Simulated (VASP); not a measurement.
# LuBi (Fm-3m) in VASP: single point with r2SCAN

Aim: the single point of LuBi with r2SCAN.

Everything below comes from runs of VASP 6.6.1. Logs are shortened: lines on timing, memory, paths and dates and some standing lists are left out, and cuts for length are marked.

### Step 1. The cell of the first run

The structure is cubic, space group Fm-3m (No. 225). Conventional cell: a = 6.204 Å, b = 6.204 Å, c = 6.204 Å, α = 90.00°, β = 90.00°, γ = 90.00°. Lu (site symmetry m-3m) has 6 Bi at 3.10 Å within 4.1 Å. Within 4.1 Å of Bi (site symmetry m-3m) lie 6 Lu at 3.10 Å.

### Step 2. Single point, r2SCAN

The input, POSCAR:

```
LuBi
1.0
    0.0000000000      3.1019670000      3.1019670000
    3.1019670000      0.0000000000      3.1019670000
    3.1019670000      3.1019670000      0.0000000000
Lu Bi
1 1
Direct
    0.5000000000      0.5000000000      0.5000000000
    0.0000000000      0.0000000000      0.0000000000
```

The input, INCAR.step1:

```
SYSTEM = LuBi
  PREC = Accurate
  ENCUT = 520
  ISMEAR = 0
  SIGMA = 0.1
  LREAL = .False.
  LASPH = .True.
  NELM = 100
  NBANDS = 27
  GGA = PE
  ALGO = Normal
  EDIFF = 1E-4
  LWAVE = .True.
  LCHARG = .False.
```

The input, INCAR.step2:

```
SYSTEM = LuBi
  PREC = Accurate
  ENCUT = 520
  EDIFF = 1E-6
  ISMEAR = 0
  SIGMA = 0.1
  LREAL = .False.
  LASPH = .True.
  NELM = 100
  ALGO = Normal
  ISIF = 2
  LWAVE = .False.
  LCHARG = .False.
  METAGGA = R2SCAN
  LMIXTAU = .True.
  NBANDS = 27
  ISTART = 1
```

The input, KPOINTS:

```
Automatic mesh
0
Gamma
  16 16 16
  0 0 0
```

Potentials or basis: VASP PAW PBE potentials, release 64 (Lu, Bi_d).

Launch:

```
cat potpaw_PBE.64/Lu/POTCAR potpaw_PBE.64/Bi_d/POTCAR > POTCAR
cp INCAR.step1 INCAR
mpirun -np 1 vasp_std > vasp.out
cp INCAR.step2 INCAR
mpirun -np 1 vasp_std > vasp.out
```

OUTCAR:

```text
SYSTEM = LuBi
   PREC = Accurate
   ENCUT = 520
   EDIFF = 1E-6
   ISMEAR = 0
   LREAL = .False.
   LASPH = .True.
   NELM = 100
   ISIF = 2
   METAGGA = R2SCAN
   ISTART = 1

 ion  position               nearest neighbor table
   1  0.500  0.500  0.500-   2 3.10   2 3.10   2 3.10   2 3.10   2 3.10   2 3.10
   2  0.000  0.000  0.000-   1 3.10   1 3.10   1 3.10   1 3.10   1 3.10   1 3.10

  LATTYP: Found a face centered cubic cell.
 ALAT       =     6.2039340000

  Lattice vectors:

 A1 = (   0.0000000000,   3.1019670000,   3.1019670000)
 A2 = (   3.1019670000,   0.0000000000,   3.1019670000)
 A3 = (   3.1019670000,   3.1019670000,   0.0000000000)

Analysis of symmetry for initial positions (statically):
=====================================================================
 Subroutine PRICEL returns:
 Original cell was already a primitive cell.

 Routine SETGRP: Setting up the symmetry group for a
 face centered cubic supercell.

 Subroutine GETGRP returns: Found 48 space group operations
 (whereof 48 operations were pure point group operations)
 out of a pool of 48 trial point group operations.

The static configuration has the point symmetry O_h .

Analysis of symmetry for dynamics (positions and initial velocities):
=====================================================================
 Subroutine PRICEL returns:
 Original cell was already a primitive cell.

 Routine SETGRP: Setting up the symmetry group for a
 face centered cubic supercell.

 Subroutine GETGRP returns: Found 48 space group operations
 (whereof 48 operations were pure point group operations)
 out of a pool of 48 trial point group operations.

The dynamic configuration has the point symmetry O_h .

 Subroutine INISYM returns: Found 48 space group operations
 (whereof 48 operations are pure point group operations),
 and found     1 'primitive' translations

----------------------------------------------------------------------------------------

                                     Primitive cell

  volume of cell :      59.6955

  direct lattice vectors                    reciprocal lattice vectors
     0.000000000  3.101967000  3.101967000    -0.161188046  0.161188046  0.161188046
     3.101967000  0.000000000  3.101967000     0.161188046 -0.161188046  0.161188046
     3.101967000  3.101967000  0.000000000     0.161188046  0.161188046 -0.161188046

  length of vectors
     4.386843801  4.386843801  4.386843801     0.279185886  0.279185886  0.279185886

[... 79 lines left out ...]
   NELM   =    100;   NELMIN=  2; NELMDL=  0     # of ELM steps
   EDIFF  = 0.1E-05   stopping-criterion for ELM
   LREAL  =      F    real-space projection
   EDIFFG = 0.1E-04   stopping-criterion for IOM
   NSW    =      0    number of steps for IOM
   IBRION =     -1    ionic relax: 0-MD 1-quasi-New 2-CG
   NFREE  =      0    steps in history (QN), initial steepest desc. (CG)
   ISIF   =      2    stress and relaxation
   ISYM   =      2    0-nonsym 1-usesym 2-fastsym
   POTIM  = 0.5000    time-step for ionic-motion
   TEBEG  =    0.0;   TEEND  =   0.0 temperature during run
   PSTRESS=    0.0 pullay stress
   NELECT =      40.0000    total number of electrons
   NUPDOWN=      -1.0000    fix difference up-down
   EMIN   =  10.00;   EMAX   =-10.00  energy-range for DOS
   EFERMI =   0.00;   METHOD = LEGACY
   ISMEAR =     0;   SIGMA  =   0.10  broadening in eV -4-tet -1-fermi 0-gaus
   EFERMI_NEDOS =   21; number of points for ismear=-14 and -15
   IALGO  =     38    algorithm
   IMIX   =      4    mixing-type and parameters
     AMIX     =   0.40;   BMIX     =  1.00
     AMIX_MAG =   1.60;   BMIX_MAG =  1.00
  volume/ion in A,a.u.               =      29.85       201.42
  Fermi-wavevector in a.u.,A,eV,Ry     =   1.432565  2.707155 27.922452  2.052242
  Thomas-Fermi vector in A             =   2.552179
   LORBIT       =      0    0 simple, 1 ext, 2 COOP (PROOUT), +10 PAW based schemes
   METAGGA = R2SCAN    functional components
   LHFCALC =     F    Hartree Fock is set to
   AEXX    =    0.0000 exact exchange contribution
   IVDW    =     0    specifies the selected vdW correction
   LEPSILON=     F    determine dielectric tensor
   LRPA    =     F    only Hartree local field effects (RPA)
 non-spin polarized calculation
 Gauss-broadening in eV      SIGMA  =   0.10
  energy-cutoff  :      520.00
  volume of cell :       59.70
 maximum number of plane-waves:      1639
 NGX is ok and might be reduce to    36
   NGX = 17   NGY = 17   NGZ = 17

 number of electron      40.0000003 magnetization

 Free energy of the ion-electron system (eV)
  ---------------------------------------------------
  ext. energy  EPLUGINS =         0.00000000
  ---------------------------------------------------
  free energy    TOTEN  =       -98.42692193 eV

  energy without entropy =      -98.42572996  energy(sigma->0) =      -98.42632594

 E-fermi :   5.2423     XC(G=0): -11.1463

 val. band max:        5.2007762760   @ k =   0.0625   0.0000   0.0000
 cond. band min:       5.2505649929   @ k =  -0.0625   0.0625   0.0000
 fundamental gap:      0.0497887170
 Fermi energy:         5.2422936885

 k-point     1 :       0.0000    0.0000    0.0000
  band No.  band energies     occupation
      1     -53.6224      2.00000
      2     -23.6079      2.00000
      3     -23.6078      2.00000
      4     -23.6078      2.00000
      5     -17.5790      2.00000
      6     -17.5790      2.00000
[... 709 lines left out ...]
     26       9.0867      0.00000
     27      12.3398      0.00000

 [... further k-points ...]

------------------------ aborting loop because EDIFF is reached ----------------------------------------

  FORCE on cell =-STRESS in cart. coord.  units (eV):
  Direction    XX          YY          ZZ          XY          YZ          ZX
  --------------------------------------------------------------------------------------
  -------------------------------------------------------------------------------------
  Total        0.0413588      0.0413588      0.0413588      0.0000000      0.0000000      0.0000000
  in kB        1.1100351      1.1100351      1.1100351      0.0000000      0.0000000      0.0000000
  external PRESSURE =       1.1100351 kB  Pullay stress =       0.0000000 kB

 VOLUME and BASIS-vectors are now :
 -----------------------------------------------------------------------------
  energy-cutoff  :      520.00
  volume of cell :       59.70
      direct lattice vectors                 reciprocal lattice vectors
     0.000000000  3.101967000  3.101967000    -0.161188046  0.161188046  0.161188046
     3.101967000  0.000000000  3.101967000     0.161188046 -0.161188046  0.161188046
     3.101967000  3.101967000  0.000000000     0.161188046  0.161188046 -0.161188046

 POSITION                                       TOTAL-FORCE (eV/Angst)
 -----------------------------------------------------------------------------------
      3.10197      3.10197      3.10197         0.000000      0.000000     -0.000000
      0.00000      0.00000      0.00000        -0.000000     -0.000000      0.000000
 -----------------------------------------------------------------------------------
    total drift:                                0.000000      0.000000      0.000000

  FREE ENERGIE OF THE ION-ELECTRON SYSTEM (eV)
  ---------------------------------------------------
  free  energy   TOTEN  =       -98.4269219262 eV

  energy  without entropy=      -98.4257299555  energy(sigma->0) =      -98.42632594
```

OUTCAR.step1:

```text
SYSTEM = LuBi
   PREC = Accurate
   ENCUT = 520
   ISMEAR = 0
   LREAL = .False.
   LASPH = .True.
[... 942 lines left out ...]
      3.10197      3.10197      3.10197        -0.000000     -0.000000     -0.000000
      0.00000      0.00000      0.00000         0.000000      0.000000      0.000000
 -----------------------------------------------------------------------------------
    total drift:                                0.000000      0.000000      0.000000

  FREE ENERGIE OF THE ION-ELECTRON SYSTEM (eV)
  ---------------------------------------------------
  free  energy   TOTEN  =        -9.8363393846 eV

  energy  without entropy=       -9.8345004937  energy(sigma->0) =       -9.83541994
```

OSZICAR.step1:

```text
N       E                     dE             d eps       ncg     rms          rms(c)
DAV:   1     0.286310362139E+03    0.28631E+03   -0.17763E+04 10408   0.441E+03
DAV:   2     0.227377714912E+02   -0.26357E+03   -0.25786E+03  8118   0.583E+02
DAV:   3    -0.751858883290E+01   -0.30256E+02   -0.29977E+02  9770   0.143E+02
DAV:   4    -0.998935349715E+01   -0.24708E+01   -0.24474E+01 13542   0.298E+01
DAV:   5    -0.100756870257E+02   -0.86334E-01   -0.86254E-01 10617   0.472E+00    0.552E+00
DAV:   6    -0.987533780179E+01    0.20035E+00   -0.45238E-01 12331   0.112E+01    0.281E+00
DAV:   7    -0.983553132792E+01    0.39806E-01   -0.20503E-01 12037   0.321E+00    0.554E-01
DAV:   8    -0.983571917028E+01   -0.18784E-03   -0.22180E-02 12211   0.175E+00    0.172E-01
DAV:   9    -0.983617868334E+01   -0.45951E-03   -0.92420E-04 10520   0.334E-01    0.738E-02
DAV:  10    -0.983634194101E+01   -0.16326E-03   -0.40208E-04 10584   0.175E-01    0.178E-02
DAV:  11    -0.983633938462E+01    0.25564E-05   -0.22164E-05  5108   0.365E-02
   1 F= -.98363394E+01 E0= -.98354199E+01  d E =-.183889E-02
```

Wall time 15 min (1 thread of AMD EPYC 9R45 (Zen 5), shared host); peak memory 0.37 GiB.

Results:

| Quantity | Value |
| --- | --- |
| Free energy | -98.4269 eV |
| Pressure | 0.1 GPa |
| Band gap on the k mesh | zero (bands 20 and 21 overlap by 0.96 eV) |

Levels at points of the mesh, in eV from the Fermi level:
```tsv
k point	band 16	band 17	band 18	band 19	band 20	band 21	band 22	band 23	band 24	band 25
(0.00, 0.00, 0.00)	-6.01	-6.01	0.66	0.66	0.66	1.28	1.28	1.28	1.97	1.97
(0.50, 0.00, 0.00)	-6.01	-6.00	-5.16	-2.08	-2.08	2.95	3.03	3.03	3.23	6.18
(0.50, 0.50, 0.00)	-6.02	-6.02	-3.71	-1.23	-1.23	-0.30	1.72	2.83	3.81	3.81
```

Caveat: the PAW data sets were made with another functional, which shifts forces and pressure a little; spin-orbit coupling is left out, which moves the levels of the heavy elements.

The gap in the log of VASP goes by the Fermi energy; the results here count the filled bands.